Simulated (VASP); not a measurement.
# NaPt2I with PBE: from relaxation to properties, part 5 of 5

Wanted: the relaxed cell of NaPt2I and its properties. The cell is invented: other elements were put on sites of a known structure type. It may not be a known or stable phase.

VASP 6.6.1, plane waves and PAW; the level of theory is named at each step.

Still holding for the runs below: The k-mesh is coarse for a metal.

So far. Step 6 (Total and projected DOS (PBE)): The finer mesh and the other smearing move the Fermi level by -0.17 eV from the 5×5×4 run, one measure of the sampling error in the zero of the bands above. Of the states within 0.3 eV of the Fermi level, the largest shares in the PAW spheres are Pt d 40 %, Pt s 11 % and I p 11 %. The rest lies in smaller channels or between the spheres. The relaxed cell has a = 4.801, c = 5.885 Å (conventional setting).

## (8) Bands along the symmetry lines (PBE + SOC)

This step: PBE, spin-orbit coupling; plane waves and PAW (Na_pv, Pt, I); invented cell (VASP 6.6.1).

The mesh alone shows little of the dispersion and can miss band extrema, so KPOINTS_OPT adds a path through the symmetry points after the self-consistent cycle. Spin-orbit coupling needs spinors and the noncollinear program, where each band holds one electron.

INCAR

```
SYSTEM = NaPt2I
PREC = Accurate
ENCUT = 400
EDIFF = 1E-06
NELM = 100
ISMEAR = 0
SIGMA = 0.05
LREAL = .FALSE.
ALGO = Normal
GGA = PE
LNONCOLLINEAR = .TRUE.
MAGMOM = 0 0 0 0 0 0 0 0 0 0 0 0
NBANDS = 46
GGA_COMPAT = .FALSE.
LASPH = .TRUE.
LSORBIT = .TRUE.
LMAXMIX = 4
LORBIT = 11
LWAVE = .FALSE.
LCHARG = .FALSE.
KPAR = 2
```

POSCAR

```
NaPt2I
1.0
    4.8010783366      0.0000000000      0.0000000000
   -2.4005391683      4.1578557924      0.0000000000
    0.0000000000      0.0000000000      5.8848318102
Na Pt I
1 2 1
Direct
    0.0000000000      0.0000000000      0.5000000000
    0.3333333300      0.6666666700      0.0251689436
    0.6666666700      0.3333333300      0.9748310564
    0.0000000000      0.0000000000      0.0000000000
```

KPOINTS

```
Automatic mesh
0
Gamma
4 4 3
0 0 0
```

KPOINTS_OPT

```
Line mode
16
Line-mode
Reciprocal
  0.00000000   0.00000000   0.00000000 GAMMA
  0.50000000   0.00000000   0.00000000 M

  0.50000000   0.00000000   0.00000000 M
  0.33333333   0.33333333   0.00000000 K

  0.33333333   0.33333333   0.00000000 K
  0.00000000   0.00000000   0.00000000 GAMMA

  0.00000000   0.00000000   0.00000000 GAMMA
  0.00000000   0.00000000   0.50000000 A

  0.00000000   0.00000000   0.50000000 A
  0.50000000   0.00000000   0.50000000 L

  0.50000000   0.00000000   0.50000000 L
  0.33333333   0.33333333   0.50000000 H

  0.33333333   0.33333333   0.50000000 H
  0.00000000   0.00000000   0.50000000 A

  0.50000000   0.00000000   0.50000000 L
  0.50000000   0.00000000   0.00000000 M

  0.33333333   0.33333333   0.00000000 K
  0.33333333   0.33333333   0.50000000 H
```

PAW data sets: Na_pv, Pt and I (PBE family, release 64).

Started as:

```
> mpirun -np 2 vasp_ncl
```

What it wrote:

```text
[... set-up lines as in an earlier step ...]
 entering main loop
       N       E                     dE             d eps       ncg     rms          rms(c)
DAV:   1     0.230377492070E+03    0.23038E+03   -0.13174E+04   828   0.114E+03
DAV:   2     0.488372570710E+01   -0.22549E+03   -0.21023E+03   922   0.287E+02
DAV:   3    -0.143738399072E+02   -0.19258E+02   -0.18557E+02   982   0.923E+01
DAV:   4    -0.151040708413E+02   -0.73023E+00   -0.72283E+00  1040   0.183E+01
DAV:   5    -0.151274403858E+02   -0.23370E-01   -0.23356E-01   974   0.324E+00    0.176E+01
DAV:   6    -0.148738484953E+02    0.25359E+00   -0.15812E-01   942   0.282E+00    0.106E+01
DAV:   7    -0.147663441473E+02    0.10750E+00   -0.16190E-01   914   0.265E+00    0.446E+00
DAV:   8    -0.147646573605E+02    0.16868E-02   -0.18109E-02  1138   0.852E-01    0.151E+00
DAV:   9    -0.147637116600E+02    0.94570E-03   -0.21012E-03   888   0.266E-01    0.923E-01
DAV:  10    -0.147639632231E+02   -0.25156E-03   -0.60402E-03   864   0.421E-01    0.133E-01
DAV:  11    -0.147641356031E+02   -0.17238E-03   -0.37355E-04   914   0.121E-01    0.975E-02
DAV:  12    -0.147642789446E+02   -0.14334E-03   -0.85190E-05   868   0.551E-02    0.602E-02
DAV:  13    -0.147643852766E+02   -0.10633E-03   -0.17122E-04   868   0.685E-02    0.183E-02
DAV:  14    -0.147643892982E+02   -0.40217E-05   -0.61602E-06  1046   0.142E-02    0.936E-03
DAV:  15    -0.147643912178E+02   -0.19196E-05   -0.23788E-06   760   0.781E-03    0.630E-03
DAV:  16    -0.147643915416E+02   -0.32386E-06   -0.29051E-07   632   0.299E-03
   1 F= -.14764392E+02 E0= -.14761109E+02  d E =-.656579E-02  mag=    -0.0000     0.0000     0.0000
 Start KPOINTS_OPT (optional k-point list driver)
k-point batch [1-9\144]
       N       E                     dE             ncg
DAV:   1     0.118900268195E+04    0.25075E+03      844
DAV:   2    -0.840017361789E+03   -0.20290E+04      918
DAV:   3    -0.103139080648E+04   -0.19137E+03     1030
DAV:   4    -0.103851352847E+04   -0.71227E+01     1028
DAV:   5    -0.103870576109E+04   -0.19223E+00      964
DAV:   6    -0.103871434625E+04   -0.85852E-02     1058
DAV:   7    -0.103871465069E+04   -0.30444E-03     1044
DAV:   8    -0.103871466013E+04   -0.94414E-05      890
DAV:   9    -0.103871466070E+04   -0.56210E-06      608
[...]
k-point batch [136-144\144]
       N       E                     dE             ncg
DAV:   1     0.108267419832E+04   -0.66291E+04      866
DAV:   2    -0.908267022965E+03   -0.19909E+04      884
DAV:   3    -0.108394027491E+04   -0.17567E+03      998
DAV:   4    -0.109062674778E+04   -0.66865E+01     1072
DAV:   5    -0.109081393755E+04   -0.18719E+00     1012
DAV:   6    -0.109082060865E+04   -0.66711E-02     1120
DAV:   7    -0.109082080395E+04   -0.19529E-03     1040
DAV:   8    -0.109082080862E+04   -0.46718E-05      854
DAV:   9    -0.109082080892E+04   -0.30023E-06      628
```

It took 7 min on 2 MPI ranks of AMD EPYC 7R43, shared host; peak memory 0.73 GiB; 14 min of CPU time.

OUTCAR, selected parts (step 8):

```text
   k-points           NKPTS =      9   k-points in BZ     NKDIM =      9   number of bands    NBANDS=     46

   NELECT =      34.0000    total number of electrons

 E-fermi :   4.0928

 k-point     1 :       0.0000    0.0000    0.0000
  band No.  band energies     occupation
    ...
     28       2.8396      1.00000
     29       3.1532      1.00000
     30       3.1532      1.00000
     31       3.1691      1.00000
     32       3.1691      1.00000
     33       5.6066      0.00000
     34       5.6066      0.00000
     35       6.1518      0.00000
     36       6.1518      0.00000
     37       6.1535      0.00000
    ...

  Total        0.9848657      0.9848657     -0.0371780      0.0000000      0.0000000      0.0000000
  in kB       13.4321435     13.4321434     -0.5070540      0.0000000      0.0000000      0.0000000
  external PRESSURE =       8.7857443 kB  Pullay stress =       0.0000000 kB

 POSITION                                       TOTAL-FORCE (eV/Angst)
 -----------------------------------------------------------------------------------
      0.00000      0.00000      2.94242         0.000000      0.000000      0.000000
     -0.00000      2.77190      0.14811         0.000000     -0.000000     -0.177161
      2.40054      1.38595      5.73672        -0.000000      0.000000      0.177161
      0.00000      0.00000      0.00000         0.000000      0.000000      0.000000
 -----------------------------------------------------------------------------------
    total drift:                               -0.000000      0.000000     -0.000000

  FREE ENERGIE OF THE ION-ELECTRON SYSTEM (eV)
  ---------------------------------------------------
  free  energy   TOTEN  =       -14.7643915416 eV

  energy  without entropy=      -14.7578257547  energy(sigma->0) =      -14.76110865

 Spin-Orbit-Coupling matrix elements
 Ion:    1  E_soc:     -0.0007237
 Ion:    2  E_soc:     -0.6369498
 Ion:    3  E_soc:     -0.6369498
 Ion:    4  E_soc:     -0.2518757

 magnetization (x)
# of ion       s       p       d       tot
------------------------------------------
    1        0.000   0.000   0.000   0.000
    2       -0.000   0.000  -0.000  -0.000
    3       -0.000   0.000  -0.000  -0.000
    4        0.000   0.000   0.000   0.000
--------------------------------------------------
tot         -0.000   0.000  -0.000  -0.000

 magnetization (y)
# of ion       s       p       d       tot
------------------------------------------
    1        0.000   0.000   0.000   0.000
    2        0.000   0.000   0.000   0.000
    3        0.000   0.000   0.000   0.000
    4        0.000   0.000   0.000   0.000
--------------------------------------------------
tot          0.000   0.000   0.000   0.000

 magnetization (z)
# of ion       s       p       d       tot
------------------------------------------
    1       -0.000  -0.000   0.000  -0.000
    2        0.000   0.000   0.000   0.000
    3        0.000   0.000   0.000   0.000
    4       -0.000  -0.000   0.000  -0.000
--------------------------------------------------
tot         -0.000  -0.000   0.000  -0.000

[... 6 parts as in an earlier step ...]

[... 10 further parts left out ...]
```

LASPH is switched on together with spin-orbit coupling, so the change from the scalar run holds both.

This step gave:

```yaml
scf_cycles: 16
bands: 46
irreducible_k_points: 9
free_energy_toten: -14.76 eV
energy_at_zero_smearing: -14.76 eV
fermi_energy: 4.093 eV
pressure: 0.8786 GPa
```

On-site spin-orbit energy by atom:

| atom | on-site spin-orbit energy (eV) |
| --- | --- |
| Na1 | -0.001 |
| Pt2 | -0.637 |
| Pt3 | -0.637 |
| I4 | -0.252 |

Electronic bands along the path, in eV, zero at the Fermi level; # counts the bands kept:

| point | #21 | #22 | #23 | #24 | #25 | #26 | #27 | #28 |
| --- | --- | --- | --- | --- | --- | --- | --- | --- |
| Γ | -0.94 | -0.94 | -0.92 | -0.92 | 1.51 | 1.51 | 2.06 | 2.06 |
| 0.53 of the way | -0.83 | -0.83 | -0.64 | -0.64 | -0.44 | -0.44 | -0.07 | -0.07 |
| M | -1.09 | -1.09 | -0.94 | -0.94 | -0.51 | -0.51 | 0.75 | 0.75 |
| 0.47 of the way | -1.10 | -1.10 | -0.77 | -0.77 | -0.41 | -0.41 | 1.72 | 1.72 |
| K | -1.18 | -1.18 | -0.69 | -0.69 | -0.24 | -0.24 | 2.65 | 2.65 |
| 0.47 of the way | -0.95 | -0.95 | -0.75 | -0.75 | -0.26 | -0.26 | 0.32 | 0.32 |
| Γ | -0.94 | -0.94 | -0.92 | -0.92 | 1.51 | 1.51 | 2.06 | 2.06 |
| 0.47 of the way | -0.93 | -0.93 | -0.93 | -0.93 | 1.52 | 1.52 | 1.61 | 1.61 |
| A | -0.94 | -0.94 | -0.93 | -0.93 | 1.15 | 1.15 | 1.53 | 1.53 |
| 0.53 of the way | -0.80 | -0.80 | -0.63 | -0.63 | -0.35 | -0.35 | -0.06 | -0.06 |
| L | -1.07 | -1.07 | -0.89 | -0.89 | -0.51 | -0.51 | 0.88 | 0.88 |
| 0.47 of the way | -1.08 | -1.08 | -0.73 | -0.73 | -0.42 | -0.42 | 1.39 | 1.39 |
| H | -1.16 | -1.16 | -0.65 | -0.65 | -0.26 | -0.26 | 2.05 | 2.05 |
| 0.47 of the way | -0.88 | -0.88 | -0.75 | -0.75 | -0.27 | -0.27 | 0.48 | 0.48 |
| A | -0.94 | -0.94 | -0.93 | -0.93 | 1.15 | 1.15 | 1.53 | 1.53 |
| jump to L | -1.07 | -1.07 | -0.89 | -0.89 | -0.51 | -0.51 | 0.88 | 0.88 |
| 0.53 of the way | -1.09 | -1.09 | -0.91 | -0.91 | -0.51 | -0.51 | 0.81 | 0.81 |
| M | -1.09 | -1.09 | -0.94 | -0.94 | -0.51 | -0.51 | 0.75 | 0.75 |
| jump to K | -1.18 | -1.18 | -0.69 | -0.69 | -0.24 | -0.24 | 2.65 | 2.65 |
| 0.47 of the way | -1.18 | -1.18 | -0.67 | -0.67 | -0.25 | -0.25 | 2.61 | 2.61 |
| H | -1.16 | -1.16 | -0.65 | -0.65 | -0.26 | -0.26 | 2.05 | 2.05 |

Of the projections kept (Na, Pt, I), the largest for each band there; the rest of the weight can lie on other orbitals:

| point | #21 | #22 | #23 | #24 | #25 | #26 | #27 | #28 |
| --- | --- | --- | --- | --- | --- | --- | --- | --- |
| Γ | Pt 0.99 | Pt 0.99 | Pt 0.99 | Pt 0.99 | Pt 0.70 | Pt 0.70 | Pt 0.65 | Pt 0.65 |
| M | Pt 0.99 | Pt 0.99 | Pt 0.90 | Pt 0.90 | Pt 0.94 | Pt 0.94 | Pt 0.86 | Pt 0.86 |
| K | Pt 0.89 | Pt 0.89 | Pt 0.99 | Pt 0.99 | Pt 0.97 | Pt 0.97 | Na 0.66 | Na 0.66 |
| Γ | Pt 0.99 | Pt 0.99 | Pt 0.99 | Pt 0.99 | Pt 0.70 | Pt 0.70 | Pt 0.65 | Pt 0.65 |
| A | Pt 1.00 | Pt 1.00 | Pt 0.99 | Pt 0.99 | I 0.57 | I 0.57 | Pt 0.70 | Pt 0.70 |
| L | Pt 0.99 | Pt 0.99 | Pt 0.92 | Pt 0.92 | Pt 0.95 | Pt 0.95 | Pt 0.87 | Pt 0.87 |

Force by atom:

| atom | x (eV/Å) | y (eV/Å) | z (eV/Å) | size |
| --- | --- | --- | --- | --- |
| Na1 | 0.000 | 0.000 | 0.000 | 0.000 |
| Pt2 | 0.000 | 0.000 | -0.177 | 0.177 |
| Pt3 | 0.000 | 0.000 | 0.177 | 0.177 |
| I4 | 0.000 | 0.000 | 0.000 | 0.000 |

At these settings, which differ from those of the relaxation, the cell is under a pressure of 0.9 GPa. Part of this is the spin-orbit coupling, so a relaxation with it would give a larger cell.

## (9) Relaxing the atoms (PBE), changed input

This step: PBE; plane waves and PAW (Na_pv, Pt, I); invented cell (VASP 6.6.1).

This run is made with a changed input; what comes of it follows.

INCAR

```
SYSTEM = NaPt2I
PREC = Accurate
ENCUT = 400
EDIFF = 1E-06
NELM = 58
ISMEAR = 0
SIGMA = 0.05
LREAL = .FALSE.
ALGO = Normal
GGA = PE
NBANDS = 23
LORBIT = 11
LWAVE = .FALSE.
LCHARG = .FALSE.
KPAR = 2
IBRION = 2
NSW = 30
ISIF = 2
EDIFFG = -0.01
ICHARG = 11
```

POSCAR is that of step 8.

KPOINTS

```
Automatic mesh
0
Gamma
5 5 4
0 0 0
```

Started as:

```
> mpirun -np 2 vasp_std
```

What it wrote:

```text
[banner, memory and clock lines left out]
running    2 mpi-ranks, on    1 nodes
[...]
LDA part: xc-table for (Slater+PW92), standard interpolation
 WARNING: stress and forces are not correct
 POSCAR, INCAR and KPOINTS ok, starting setup
[...]
WARNING: CHGCAR is incomplete
|                                                                             |
|     EEEEEEE  RRRRRR   RRRRRR   OOOOOOO  RRRRRR      ###     ###     ###     |
|     E        R     R  R     R  O     O  R     R     ###     ###     ###     |
|     E        R     R  R     R  O     O  R     R     ###     ###     ###     |
|     EEEEE    RRRRRR   RRRRRR   O     O  RRRRRR       #       #       #      |
|     E        R   R    R   R    O     O  R   R                               |
|     E        R    R   R    R   O     O  R    R      ###     ###     ###     |
|     EEEEEEE  R     R  R     R  OOOOOOO  R     R     ###     ###     ###     |
|                                                                             |
|     ERROR: charge density could not be read from file CHGCAR for            |
|     ICHARG>10                                                               |
|                                                                             |
|       ---->  I REFUSE TO CONTINUE WITH THIS SICK JOB ... BYE!!! <----       |
|                                                                             |

1
1
```

Run time: 3 s. Hardware: 2 MPI ranks.

VASP stopped before it finished a first electronic cycle.

VASP's message: “ERROR: charge density could not be read from file CHGCAR for ICHARG>10”. No number of this run is used.

The fault in the input: density file missing or never updated (ICHARG = 11). ICHARG = 11 needs the CHGCAR of a converged run, and 12 never updates the atomic density.

## (10) Outcome

| Item | Value |
| --- | --- |
| relaxed volume | 29.37 Å³/atom |
| relaxed conventional cell a, b, c | 4.801, 4.801, 5.885 Å; angles 90.0, 90.0, 120.0° |
| space group after relaxing, within 0.02 Å | P-3m1 (No. 164) |
| band gap | none, a metal |
| DOS at the Fermi level | 1.28 states/eV/cell |
| highest zone-centre mode | 229 cm⁻¹ |
| imaginary zone-centre modes | 3, down to 87i cm⁻¹ |
| band gap (PBE + SOC) | none, a metal |

In words: With PBE, NaPt2I relaxes to 29.37 Å³/atom in space group P-3m1 (held by the symmetry of the run) and comes out as a metal. Band structure (PBE): Of the bands kept, 2 cross the Fermi level on this path. Zone-centre phonons (PBE): The highest mode in this list at Γ, 229.1 cm⁻¹, is mostly motion of Na (82 % of the kinetic energy). 3 modes are imaginary, down to 86.5i cm⁻¹: the energy falls along them. Bands along the symmetry lines (PBE + SOC): Of the bands kept, 4 cross the Fermi level on this path (spinor bands, one electron each). LASPH was switched on together with spin-orbit coupling, so shifts put down to the coupling hold both changes. The k-sampling is coarse for a metal, so the Fermi level, pressures and the shape of the cell carry errors. Imaginary modes at Γ mean that the cell would distort to a lower symmetry. No search among competing phases was made. All values are for a static lattice at zero temperature.

[Lines on the potential files, build, host, timing and source positions are cut from VASP's logs without a mark.]

[Logs are printed without paths, hosts, clocks, repeated set-up lines and the standing remarks that a program may print on its own settings, such as how far it seeks lower states.]

[Hosts, paths, dates, database ids (printed as entryN), source tags and the programs' standing remarks are cut or masked in the printed files.]

[A measured line is paired with the nearest computed mode of its activity, which favours agreement.]

[In band tables of VASP the shares of atoms and orbitals are scaled to a sum of 1 inside the atoms' spheres.]
